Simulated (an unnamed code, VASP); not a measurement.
# ZnGaAsSe in two plane-wave programs, part 2 of 2

Aim: how closely do two programs agree when they are given the same cell, functional and k mesh? The cell is taken from a series of runs on this material, whose earlier steps may have relaxed, scaled, displaced or heated it; both programs get it as it stands.

VASP 6.6.1 and the unnamed code.

So far: Set-up; VASP: relaxation of cell and atoms, PBEsol with D3(BJ).

## 3. The unnamed code: relaxation of cell and atoms, PBEsol with D3(BJ)

Level of this step: the unnamed code beside VASP: Kohn-Sham DFT, plane waves, PBEsol with D3(BJ) (unnamed code).

The unnamed code runs on its default PAW (the set named soft_2) files.

The same cell, functional and mesh now go to the unnamed code, which takes its cutoff from its data sets.

input.yaml

```yaml
crystal:
  lattice:
    - [1.9747255359, 1.1401084823, 6.476594542]
    - [-1.9747255359, 1.1401084823, 6.476594542]
    - [0.0, -2.280216477, 6.4765946278]
  atoms:
    - { symbol: Zn, position: [0.9981180133, 0.9981180133, 0.9981180133] }
    - { symbol: Ga, position: [0.5014677557, 0.5014677557, 0.5014677557] }
    - { symbol: As, position: [0.8747887442, 0.8747887442, 0.8747887442] }
    - { symbol: Se, position: [0.3756244868, 0.3756244868, 0.3756244868] }
kpoints:
  mp_grid: { grid: [12, 12, 12] }
hamiltonian:
  xc: pbesol
  dispersion: d3bj
scf:
  occupations: { method: fixed }
output:
  forces: true
  stress: true
  eigenvalues: true
relax:
  adjacent_minimum: "off"
  f_tol: 0.001
  max_steps: 60
  cell: { stress_tol: 0.01 }
```

Run with:

```console
$ dft run input.yaml --threads 2 --pin off --max-ram 5120MiB --backend cpu --events-out ev --progress --plain --runs-dir out
```

Numbers of over 12 decimals in the logs are rounded to 6 here.

Log:

```text
basis.fft_grid_basis auto: the FFT boxes are laid along the combinations [[1, 0, -1], [0, 1, -1], [0, 0, 1]] of the cell's own vectors, 3.949, 3.949 and 6.866 Å long. The dense box has 27×27×48 points. Along the cell's own vectors, as sized, it would have 48×48×48, 3.16 times as many. Of the 6 symmetry operations that the crystal satisfies within crystal.symmetry.tolerance (time reversal apart; of a slab, those that  [...]
Engine: dft, x86_64-unknown-linux-gnu
Pseudopotentials: kind: paw
Pseudopotential: Zn, paw, valence charge 12, recommended cutoff 420 eV (normal), Zn.paw
Pseudopotential: Ga, paw, valence charge 13, recommended cutoff 420 eV (normal), Ga.paw
Pseudopotential: As, paw, valence charge 15, recommended cutoff 420 eV (normal), As.paw
Pseudopotential: Se, paw, valence charge 16, recommended cutoff 420 eV (normal), Se.paw
Functional definition: PBEsol
  exchange = pbesol_x
  correlation = pbesol_c
Crystal: 4 atoms, lattice volume = 87.488 Å³
Basis set: ecut = 420 eV, 1731 PW (Γ), FFT grids on a1−a3, a2−a3, a3, exchange–correlation on 54×54×96 points (8 copies of the dense FFT grid, shifted against one another)
Bands: 34, of which v1, the nominal top of the filled ones, is band 28 counted from 1 (27 counted from 0)
Symmetry: 6 space group operations
Space group: R3m (ITA 160), of the structure as read, at distance tolerance 4.4e-5 Å
k-points: 189 of 1728 (time reversal used)
Non-local potential: Zn, projectors of the file, l = 0: 2, l = 1: 2, l = 2: 3, l = 3: 1
Non-local potential: Ga, projectors of the file, l = 0: 2, l = 1: 2, l = 2: 3, l = 3: 1
Non-local potential: As, projectors of the file, l = 0: 2, l = 1: 2, l = 2: 3, l = 3: 1
Non-local potential: Se, projectors of the file, l = 0: 2, l = 1: 2, l = 2: 3, l = 3: 1
PAW form: soft (Blöchl's): semilocal exchange-correlation on the pseudo side does not see the compensation charge
PAW frozen core: Zn, regenerated for the run's functional, and the local potential with it (the file was generated under x = pbe(κ = 0.804, μ = 0.219515), c = pbe(β = 0.066725))
PAW frozen core: Ga, regenerated for the run's functional, and the local potential with it (the file was generated under x = pbe(κ = 0.804, μ = 0.219515), c = pbe(β = 0.066725))
PAW frozen core: As, regenerated for the run's functional, and the local potential with it (the file was generated under x = pbe(κ = 0.804, μ = 0.219515), c = pbe(β = 0.066725))
PAW frozen core: Se, regenerated for the run's functional, and the local potential with it (the file was generated under x = pbe(κ = 0.804, μ = 0.219515), c = pbe(β = 0.066725))
PAW one-centre angular grid: Zn, 590 points (default); XC on 64 Gauss nodes
PAW one-centre angular grid: Ga, 590 points (default); XC on 64 Gauss nodes
PAW one-centre angular grid: As, 590 points (default); XC on 64 Gauss nodes
PAW one-centre angular grid: Se, 590 points (default); XC on 64 Gauss nodes
Initial density: superposition of atomic densities (neutral atoms: chi_scale 0, normalization atom), corrected by the library's trained network
Initial wavefunctions: pseudopotential atomic-orbital guess
Functional: x = pbesol(κ = 0.804, μ = 0.123457), c = pbesol(β = 0.046)
SCF iter   1: F=—  HF=-17264.430029 eV  |F-HF|=—  |Δ(HF+E_count)|=         —  Δρ=3.83e-3  dr2=1.55e-2  ethr=1.77e-3  ⟨swp⟩=5.0  Hψ=22690  notcnv=0  defer=748
preconditioner: auto → Resta (q_TF=auto, 2.533 Å⁻¹)  ε∞=4.4  [insulator: Δε(μ)=0.897 eV  Ē_g=12.967 eV  n_scr=28 (ndim 8)  ℏωp=23.8 eV  f_vac=0.089  ε∞_Penn≈4.4]
SCF iter   2: F=—  HF=-17264.424319 eV  |F-HF|=—  |Δ(HF+E_count)|=   5.71e-3  Δρ=1.52e-3  dr2=3.04e-3  ethr=2.77e-5  ⟨swp⟩=2.0  Hψ=10395  notcnv=0  defer=756
SCF iter   3: F=—  HF=-17264.423801 eV  |F-HF|=—  |Δ(HF+E_count)|=   5.18e-4  Δρ=1.13e-3  dr2=1.08e-3  ethr=5.43e-6  ⟨swp⟩=2.0  Hψ=9928  notcnv=0  defer=756
SCF iter   4: F=—  HF=-17264.423556 eV  |F-HF|=—  |Δ(HF+E_count)|=   2.44e-4  Δρ=3.40e-4  dr2=1.38e-4  ethr=1.93e-6  ⟨swp⟩=2.0  Hψ=8605  notcnv=0  defer=756
SCF iter   5: F=—  HF=-17264.423596 eV  |F-HF|=—  |Δ(HF+E_count)|=   3.97e-5  Δρ=1.22e-4  dr2=1.81e-5  ethr=2.47e-7  ⟨swp⟩=2.0  Hψ=8416  notcnv=0  defer=325
SCF iter   6: F=—  HF=-17264.423615 eV  |F-HF|=—  |Δ(HF+E_count)|=   1.86e-5  Δρ=9.70e-5  dr2=4.89e-6  ethr=3.23e-8  ⟨swp⟩=2.0  Hψ=9550  notcnv=0  defer=278
SCF iter   7: F=—  HF=-17264.423612 eV  |F-HF|=—  |Δ(HF+E_count)|=   2.60e-6  Δρ=2.10e-5  dr2=2.69e-7  ethr=8.74e-9  ⟨swp⟩=2.0  Hψ=9550  notcnv=0  defer=278
SCF iter   8: F=-17264.423613 eV  HF=-17264.423613 eV  |F-HF|=1.58e-8  |Δ(HF+E_count)|=   4.84e-7  Δρ=5.39e-6  dr2=1.66e-8  ethr=1.79e-10  ⟨swp⟩=9.6  Hψ=32797  notcnv=0
SCF 1 converged in 8 iterations: F = -17264.423613 eV  dr2 = 1.66e-8
  greatest PAW one-centre occupation: 1.000 electrons in one spin orbital (limit 2), on the Se atom at site 3 (counted from 0), in its partial waves of l = 2
relax step   1: F+E_penalty+E_count = -17264.42361254 eV  Δ(F+E_penalty+E_count) = +0.000e0 eV  max|allowed force component| = 1.849e-3 eV/Å  Δτ_max = 0.0000 Å  P = -0.004 GPa  Ω = 87.488 Å³  (8 SCF iters, dr2 threshold 1.00e-7 eV, accepted)
[...]
relax step   2: F+E_penalty+E_count = -17264.42361388 eV  Δ(F+E_penalty+E_count) = -1.342e-6 eV  max|allowed force component| = 3.104e-4 eV/Å  Δτ_max = 0.0002 Å  P = -0.001 GPa  Ω = 87.485 Å³  energy of the carried Pulay correction = +1.009e-6 eV  (6 SCF iters, dr2 threshold 2.14e-10 eV, accepted)
[...]
relax step   3: F+E_penalty+E_count = -17264.42361299 eV  Δ(F+E_penalty+E_count) = +8.870e-7 eV  max|allowed force component| = 3.111e-4 eV/Å  Δτ_max = 0.0000 Å  P = -0.001 GPa  Ω = 87.485 Å³  stress off target by 1.19e-3 GPa  SCF on the basis re-selected at this cell (its energy is not comparable with the rows above)  (6 SCF iters)
basis re-selected at this cell: Δ(F+E_penalty+E_count) = +8.870e-7 eV, ΔP = -0.000 GPa vs the last step (what re-selecting the basis moved, of the pressure what is left beyond the Pulay correction that the steps carried, after the strain that the cell walked since its last selection, with what the two solves' SCF thresholds leave and, on support functions, any second-order correction that the steps lacked; it is no m [...]
SCF converged after 6 iterations
Free energy (F): -17264.423613 eV
Harris-Foulkes:  -17264.423613 eV  (|F-HF|=0.00e0)
Internal energy: -17264.423613 eV  (E = F + TS)
E sigma→0 (E₀):  -17264.423613 eV
Fermi energy:    7.962896 eV
--- Per-component energies (eV) ---
  E_band       = -680.190666
  E_kinetic    = 471.256420
  E_local      = -8205.450069  (includes V_loc(G=0)·N_el)
  E_nonlocal   = -220.377122
  E_hartree    = 3960.565222
  E_xc         = -387.346243
  E_vxc        = -289.475152  (∫ρ·V_xc dr)
  E_paw        = -7400.617651  (= ΣΔE_a)
  E_vpaw       = -357.274135  (= ΣTr[D̂ρ^β])
  E_aug_tail   = -0.001045  (compensation charges beyond the density's cutoff)
  E_ewald      = -5484.878194
  E_disp       = -1.210143  (pairwise vdW)
  E_core_change = 3.635212  (= ΣΔE_core)
  E_smearing   = -0.000000  (= −TS)
  E_closure    = -0.000000  (closes the sum)
  Σ components = -17264.423613   (vs F -17264.423613, Δ=0.00e0)
--- Forces (eV/Å), atoms counted from 1 ---
  atom   1  Zn    -0.00000000     0.00000000     0.00015565
  atom   2  Ga    -0.00000000     0.00000000     0.00031111
  atom   3  As     0.00000000    -0.00000000    -0.00022725
  atom   4  Se     0.00000000    -0.00000000    -0.00023941
  max |Σ_I F_I| component: 9.92e-8 eV/Å
--- Stress (GPa, compression-positive) ---
       -0.001188       0.000000       0.000000
        0.000000      -0.001188       0.000000
        0.000000       0.000000      -0.000885
  P = ⅓ Tr σ = -0.0011 GPa (-0.011 kbar)
--- Band table (eV; the first three rows and the last of 189) ---
  k-point 0: bands = [... 24 lower, 6.6472, 7.8191, 7.9629, 7.9629, 8.8731, 9.6015, 12.3545, 12.3545, ... 2 higher]
  k-point 1: bands = [... 24 lower, 6.5630, 7.0376, 7.7103, 7.7869, 9.6233, 10.1267, 12.2078, 12.6239, ... 2 higher]
  k-point 2: bands = [... 24 lower, 5.8093, 6.3512, 7.3758, 7.3872, 10.4208, 10.8094, 12.0313, 13.0366, ... 2 higher]
  k-point 188: bands = [... 24 lower, 6.8385, 6.8385, 7.6254, 7.6254, 9.6300, 10.3937, 12.7651, 12.7651, ... 2 higher]
--- Relaxed structure (2 steps of the walk, 2 accepted, 1 SCFs on fresh bases) ---
  F+E_penalty+E_count = -17264.42361299 eV   max|allowed force component| = 3.111e-4 eV/Å   (the final SCF, on the basis selected at the relaxed cell)
  cell:  # Å, volume = 87.4847 Å³
    - [1.974663, 1.140072, 6.476724]
    - [-1.974663, 1.140072, 6.476724]
    - [0, -2.280144, 6.476724]
  atoms:
    - { symbol: Zn, position: [0.998119, 0.998119, 0.998119] }
    - { symbol: Ga, position: [0.501465, 0.501465, 0.501465] }
    - { symbol: As, position: [0.874797, 0.874797, 0.874797] }
    - { symbol: Se, position: [0.375619, 0.375619, 0.375619] }
```

Wall time 29 s (2 threads of AMD EPYC 9R45 (Zen 5), shared host); peak memory 0.8 GiB.

## 4. Differences

Known differences besides the potentials themselves: fixed occupations in the unnamed code, narrow Gaussian smearing in VASP; the data sets hold 56 valence electrons in the unnamed code (on its default PAW (the set named soft_2) files) and 36 in VASP; the cutoff is 420 eV in the unnamed code and 500 eV in VASP; the unnamed code makes its cores anew for this functional, VASP keeps those of its PBE data sets; the unnamed code adds a Pulay correction to the stress that steers its cell, VASP none. Total energies have different zeros and are not compared.

The two programs side by side:

| quantity | unnamed code | VASP | difference |
| --- | --- | --- | --- |
| volume (Å³) | 87.48 | 87.75 | -0.30 % |
| edge a after relaxation, in the typed setting (Å) | 6.866 | 6.873 | -0.10 % |

## 5. Summary of results

| Item | Value |
| --- | --- |
| difference in volume (relaxation of cell and atoms, PBEsol with D3(BJ)) | -0.30 % |

In words: The difference in volume is -0.30 % (relaxation of cell and atoms, PBEsol with D3(BJ)), within the 1.2 % picked in this series as the mark of a large difference, as far as the stopping tolerances let one tell. The data sets hold unlike numbers of valence electrons (56 in the unnamed code and 36 in VASP), so part of the differences may come from the potentials. 1 further pair of this series is not shown here. Such differences can come from data sets, numerical settings and the points named under the comparisons, not from the functional's error against experiment.

[Lines on the potential files, build, host, timing and source positions are cut from VASP's logs without a mark.]

[Logs are printed without paths, hosts, clocks, repeated set-up lines and the standing remarks that a program may print on its own settings, such as how far it seeks lower states.]

[Hosts, paths, dates, database ids (printed as entryN), source tags and the programs' standing remarks are cut or masked in the printed files.]

[VASP runs that did not converge can be left out without a line of their own.]
